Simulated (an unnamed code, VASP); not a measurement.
# BaTiO3 in two plane-wave programs, part 2 of 2

Wanted: the spread between two codes on one cell, functional and k mesh.

VASP 6.6.1 and the unnamed code.

So far. Step 3 (unnamed code: single point, PBEsol): The run ends at a pressure of -5.02 GPa. Step 6 (unnamed code: single point, PBEsol, volume scaled by 0.985): The run ends at a pressure of 0.81 GPa.

## (7) VASP: single point, PBEsol, volume scaled by 0.985

Level of this step: PBEsol, no spin polarisation; plane waves and PAW (Ba_sv, Ti_sv, O) (VASP).

The same cell, functional, mesh and smearing now go to VASP, with its own data sets and cutoff.

The input asks for a relaxation, which ended at its first step since no free force or stress exceeded the threshold; so it serves as a single point.

Input file INCAR:

```
SYSTEM = BaTiO3
PREC = Accurate
ENCUT = 560
EDIFF = 1E-06
NELM = 100
ISMEAR = 0
SIGMA = 0.03
LREAL = .FALSE.
ALGO = Normal
GGA = PS
NBANDS = 26
LASPH = .TRUE.
LORBIT = 11
LWAVE = .FALSE.
LCHARG = .FALSE.
KPAR = 8
IBRION = 2
NSW = 30
ISIF = 4
EDIFFG = -0.01
```

Input file POSCAR:

```
BaTiO3
1.0
    3.9639427459      0.0000000000      0.0000000000
    0.0000000000      3.9639427459      0.0000000000
    0.0000000000      0.0000000000      3.9639427459
Ba Ti O
1 1 3
Direct
    0.5000000000      0.5000000000      0.5000000000
    0.0000000000      0.0000000000      0.0000000000
    0.0000000000      0.0000000000      0.5000000000
    0.0000000000      0.5000000000      0.0000000000
    0.5000000000      0.0000000000      0.0000000000
```

Input file KPOINTS:

```
Automatic mesh
0
Gamma
6 6 6
0 0 0
```

Potentials, in the order of the species: Ba_sv, Ti_sv and O (PBE family, release 64).

Started as:

```sh
$ mpirun -np 8 vasp_std
```

Numbers of over 12 decimals in the logs are rounded to 6 here.

The log of the run:

```text
[banner, memory and clock lines left out]
running    8 mpi-ranks, on    1 nodes
[...]
[... a notice as in an earlier step ...]

 [... a notice as in an earlier step ...]

 LDA part: xc-table for (Slater+PW92), standard interpolation
 POSCAR, INCAR and KPOINTS ok, starting setup
[...]
entering main loop
       N       E                     dE             d eps       ncg     rms          rms(c)
DAV:   1     0.455380731975E+03    0.45538E+03   -0.21600E+04  1040   0.173E+03
DAV:   2    -0.307447743566E+01   -0.45846E+03   -0.44199E+03  1238   0.459E+02
DAV:   3    -0.498375779395E+02   -0.46763E+02   -0.45474E+02  1188   0.148E+02
DAV:   4    -0.521648467452E+02   -0.23273E+01   -0.23242E+01  1622   0.304E+01
[...]
DAV:  14    -0.419734833004E+02    0.56310E-03   -0.20656E-03  1456   0.304E-01    0.496E-02
DAV:  15    -0.419734781448E+02    0.51555E-05   -0.13297E-04  1256   0.701E-02    0.143E-02
DAV:  16    -0.419734781378E+02    0.70590E-08   -0.62102E-06  1328   0.211E-02
   1 F= -.41973478E+02 E0= -.41973478E+02  d E =-.419735E+02
[...]
reached required accuracy - stopping structural energy minimisation
```

From OUTCAR (step 7):

```text
  Total        1.0759148      1.0759148      1.0759148      0.0000000      0.0000000     -0.0000000
  in kB       27.6761928     27.6761928     27.6761928      0.0000000      0.0000000     -0.0000000
  external PRESSURE =      27.6761928 kB  Pullay stress =       0.0000000 kB

 POSITION                                       TOTAL-FORCE (eV/Angst)
 -----------------------------------------------------------------------------------
      1.98197      1.98197      1.98197         0.000000      0.000000      0.000000
      0.00000      0.00000      0.00000         0.000000      0.000000      0.000000
      0.00000      0.00000      1.98197         0.000000      0.000000      0.000000
      0.00000      1.98197      0.00000         0.000000      0.000000      0.000000
      1.98197      0.00000      0.00000         0.000000      0.000000      0.000000
 -----------------------------------------------------------------------------------
    total drift:                                0.000000      0.000000     -0.000000

  FREE ENERGIE OF THE ION-ELECTRON SYSTEM (eV)
  ---------------------------------------------------
  free  energy   TOTEN  =       -41.9734781378 eV

  energy  without entropy=      -41.9734781378  energy(sigma->0) =      -41.97347814

 reached required accuracy - stopping structural energy minimisation

[... 1 part as in an earlier step ...]

[... 2 further parts left out ...]
[key lines of the parts left out:]
E-fermi :   4.0858
```

## (8) Comparison

What differs besides the data sets and the points named for the pairs above, as far as they apply: the cutoff is 420 eV in the unnamed code and 560 eV in VASP. Total energies have different zeros and are not compared.

The two programs side by side:

```csv
quantity,unnamed code,VASP,difference
pressure (GPa),0.81,2.77,-1.95
pressure without the unnamed code's Pulay correction (GPa),0.21,2.77,-2.56
gap on the k mesh (eV),1.825,1.752,+0.072
```

A gap on the mesh is an upper bound, since the band edges may lie between its points. The unnamed code's pressure holds a Pulay correction of 0.61 GPa; VASP's holds none.

## (9) Other set-ups

Further runs change the set-up of one program: the unnamed code's method, potentials or start, or VASP's data sets, cutoff or form of LDA. The table gives the unnamed code less VASP for each quantity, since a change that brings one quantity closer may part another.

```
                                        run  pressure (GPa)  gap on the k mesh (eV)  pressure without the unnamed code's Pulay correction (GPa)
                                   as above            -2.0                   0.072                                              -2.6
                       cores kept as stored            -1.9                   0.071                                              -2.5
         unnamed's all-electron LAPW method            -1.9                   0.067
   unnamed's larger PAW set (cutoff 910 eV)            -1.9                   0.066
norm-conserving potentials (cutoff 1143 eV)            -2.4                   0.089
```

Wall times of the further runs, in the table's order: the unnamed code 2.3 s, the unnamed code 37 s, the unnamed code 8.4 s and the unnamed code 8.1 s, on 2 threads of Arm Neoverse N1, shared host.

## (10) the unnamed code: single point, r2SCAN, volume scaled by 0.985

With cell and atoms fixed, the geometry can't cause a difference; cores, projectors, grids and the points listed under the comparison can. The cell compared in this pair holds 63.42 Å³, against 62.28 Å³ for the pair before.

The cell is a member of a volume series, scaled by 0.985 from a relaxed one, so a pressure remains.

Input file input.yaml:

```yaml
crystal:
  lattice:
    - [3.98798003, 0.0, 0.0]
    - [0.0, 3.98798003, 0.0]
    - [0.0, 0.0, 3.98798003]
  atoms:
    - { symbol: Ba, position: [0.5, 0.5, 0.5] }
    - { symbol: Ti, position: [0.0, 0.0, 0.0] }
    - { symbol: O, position: [0.0, 0.0, 0.5] }
    - { symbol: O, position: [0.0, 0.5, 0.0] }
    - { symbol: O, position: [0.5, 0.0, 0.0] }
hamiltonian:
  xc: r2scan
  pseudopotentials: { kind: paw }
kpoints:
  mp_grid: { grid: [6, 6, 6] }
scf:
  occupations: { method: gaussian, width: 0.03 }
  n_extra_bands: 5
output:
  forces: true
  stress: true
  eigenvalues: true
```

Started as:

```sh
$ dft run input.yaml --threads 2 --pin off --max-ram 4608MiB --backend cpu --events-out ev --progress --plain --runs-dir out
```

The log of the run:

```text
[...]
Crystal: 5 atoms, lattice volume = 63.425 Å³
Basis set: ecut = 500 eV, 1575 PW (Γ), exchange–correlation on 120×120×120 points (64 copies of the dense FFT grid, shifted against one another)
Bands: 25, of which v1, the nominal top of the filled ones, is band 20 counted from 1 (19 counted from 0)
Symmetry: 48 space group operations
[...]
k-points: 20 of 216
[...]
k-point 0: bands = [... 16 lower, 8.9876, 10.0440, 10.0440, 10.0440, 12.3303, 12.3303, 12.3303, 14.4732, ... 1 higher]
  k-point 1: bands = [... 16 lower, 8.7795, 9.4198, 9.8576, 9.8576, 12.3604, 12.8321, 12.8321, 14.4749, ... 1 higher]
  k-point 2: bands = [... 16 lower, 8.4126, 8.5770, 9.5701, 9.5701, 12.4223, 13.6728, 13.6728, 14.4777, ... 1 higher]
  k-point 19: bands = [... 16 lower, 7.7931, 10.1467, 10.1467, 10.1467, 14.7638, 14.7638, 14.7638, 17.7188, ... 1 higher]
[key lines of the parts left out:]
SCF converged after 7 iterations
Free energy (F): -10183.792578 eV
Fermi energy:    11.238480 eV
P = ⅓ Tr σ = 0.8321 GPa (8.321 kbar)
```

Run time: 5.5 s. Hardware: 2 threads of Arm Neoverse N1, shared host; peak memory 0.46 GiB; 10 s of CPU time.

The run ends at a pressure of 0.83 GPa.

## (11) VASP: single point, r2SCAN, volume scaled by 0.985

The same cell, functional, mesh and smearing now go to VASP, with its own data sets and cutoff.

The input asks for a relaxation, which ended at its first step since no free force or stress exceeded the threshold; so it serves as a single point.

Edit INCAR of step 7 so:

```diff
@@ -9,5 +9,5 @@
 ALGO = Normal
-GGA = PS
+METAGGA = R2SCAN
+LASPH = .TRUE.
 NBANDS = 26
-LASPH = .TRUE.
 LORBIT = 11
```

Edit POSCAR of step 7 so:

```diff
@@ -2,5 +2,5 @@
 1.0
-    3.9639427459      0.0000000000      0.0000000000
-    0.0000000000      3.9639427459      0.0000000000
-    0.0000000000      0.0000000000      3.9639427459
+    3.9879800272      0.0000000000      0.0000000000
+    0.0000000000      3.9879800272      0.0000000000
+    0.0000000000      0.0000000000      3.9879800272
 Ba Ti O
```

KPOINTS is that of step 7.

Started as:

```sh
$ mpirun -np 8 vasp_std
```

The log of the run:

```text
[banner, memory and clock lines left out]
running    8 mpi-ranks, on    1 nodes
[...]
[... a notice as in an earlier step ...]

 [... a notice as in an earlier step ...]

 LDA part: xc-table for (None), standard interpolation
 POSCAR, INCAR and KPOINTS ok, starting setup
[...]
entering main loop
       N       E                     dE             d eps       ncg     rms          rms(c)
DAV:   1     0.423622589118E+03    0.42362E+03   -0.22050E+04  1040   0.177E+03
DAV:   2    -0.484899541937E+02   -0.47211E+03   -0.45764E+03  1176   0.470E+02
DAV:   3    -0.947544937726E+02   -0.46265E+02   -0.45994E+02  1240   0.149E+02
DAV:   4    -0.971914241916E+02   -0.24369E+01   -0.24325E+01  1648   0.307E+01
[...]
DAV:  13    -0.742281373164E+02    0.14284E-03   -0.63864E-04  1410   0.263E-01    0.149E-02
DAV:  14    -0.742281323016E+02    0.50148E-05   -0.24710E-05  1348   0.409E-02    0.356E-03
DAV:  15    -0.742281326403E+02   -0.33864E-06   -0.30524E-06  1088   0.125E-02
   1 F= -.74228133E+02 E0= -.74228133E+02  d E =-.742281E+02
[...]
reached required accuracy - stopping structural energy minimisation
```

From OUTCAR (step 11):

```text
  Total        1.1285297      1.1285297      1.1285297     -0.0000000     -0.0000000     -0.0000000
  in kB       28.5078632     28.5078632     28.5078632     -0.0000000     -0.0000000     -0.0000000
  external PRESSURE =      28.5078632 kB  Pullay stress =       0.0000000 kB

 POSITION                                       TOTAL-FORCE (eV/Angst)
 -----------------------------------------------------------------------------------
      1.99399      1.99399      1.99399         0.000000      0.000000      0.000000
      0.00000      0.00000      0.00000         0.000000      0.000000      0.000000
      0.00000      0.00000      1.99399         0.000000      0.000000      0.000000
      0.00000      1.99399      0.00000         0.000000      0.000000      0.000000
      1.99399      0.00000      0.00000         0.000000      0.000000      0.000000
 -----------------------------------------------------------------------------------
    total drift:                                0.000000      0.000000     -0.000000

  FREE ENERGIE OF THE ION-ELECTRON SYSTEM (eV)
  ---------------------------------------------------
  free  energy   TOTEN  =       -74.2281326403 eV

  energy  without entropy=      -74.2281326403  energy(sigma->0) =      -74.22813264

[... 2 parts as in an earlier step ...]

[... 2 further parts left out ...]
[key lines of the parts left out:]
E-fermi :   3.7857
```

## (12) Side by side

What differs besides the data sets and the points named for the pairs above, as far as they apply: VASP keeps PBE cores, the unnamed code makes them for the functional; the cutoff is 500 eV in the unnamed code and 560 eV in VASP. Total energies have different zeros and are not compared.

Both answers:

```
                                        quantity  unnamed  VASP  difference
                                  pressure (GPa)    0.83   2.85       -2.02
pressure without the unnamed code's Pulay correction (GPa)    0.77   2.85       -2.08
                          gap on the k mesh (eV)   2.184  2.161      +0.023
```

A gap on the mesh is an upper bound, since the band edges may lie between its points. The unnamed code's pressure holds a Pulay correction of 0.06 GPa; VASP's holds none.

## (13) Further runs

Further runs change the set-up of one program: the unnamed code's method, potentials or start, or VASP's data sets, cutoff or form of LDA. The table gives the unnamed code less VASP for each quantity, since a change that brings one quantity closer may part another.

| run | pressure (GPa) | gap on the k mesh (eV) | pressure without the unnamed code's Pulay correction (GPa) |
| --- | --- | --- | --- |
| as above | -2.0 | 0.023 | -2.1 |
| cores kept as stored | -2.0 | 0.023 | -2.1 |
| unnamed code's all-electron LAPW method | -2.1 | 0.017 |  |
| unnamed code's larger PAW set (cutoff 910 eV) | -2.0 | 0.016 |  |
| norm-conserving potentials (cutoff 1290 eV) | -2.1 | 0.022 |  |

Wall times of the further runs, in the table's order: the unnamed code 6.3 s, the unnamed code 45 s, the unnamed code 18 s and the unnamed code 22 s, on 2 threads of Arm Neoverse N1, shared host.

## (14) Results

| Property | Result |
| --- | --- |
| difference in pressure (single point, PBEsol) | -1.8 GPa |
| difference in gap on the k mesh (single point, PBEsol) | 0.068 eV |
| difference in pressure (single point, PBEsol, volume scaled by 0.985) | -2.0 GPa |
| difference in gap on the k mesh (single point, PBEsol, volume scaled by 0.985) | 0.072 eV |
| difference in pressure (single point, r2SCAN, volume scaled by 0.985) | -2.0 GPa |

In words: The difference in pressure is -2.0 GPa (single point, r2SCAN, volume scaled by 0.985), beyond the 1 GPa picked in this series as the mark of a large difference. For single point, PBEsol, no further run moves any of the tabulated differences by more than a quarter of its size. For single point, PBEsol, volume scaled by 0.985, no further run moves any of the tabulated differences by more than a quarter of its size. Single point, r2SCAN, volume scaled by 0.985, the unnamed code's all-electron LAPW method: the difference in gap on the k mesh goes from 0.023 to 0.017 eV. Single point, r2SCAN, volume scaled by 0.985, the unnamed code's larger PAW set (cutoff 910 eV): the difference in gap on the k mesh goes from 0.023 to 0.016 eV. 10 further runs of this series are not shown here. How closely two codes agree says nothing of how well the functional describes the real material.

[Lines on the potential files, build, host, timing and source positions are cut from VASP's logs without a mark.]

[Logs are printed without paths, hosts, clocks, repeated set-up lines and the standing remarks that a program may print on its own settings, such as how far it seeks lower states.]

[Hosts, paths, dates, database ids (printed as entryN), source tags and the programs' standing remarks are cut or masked in the printed files.]
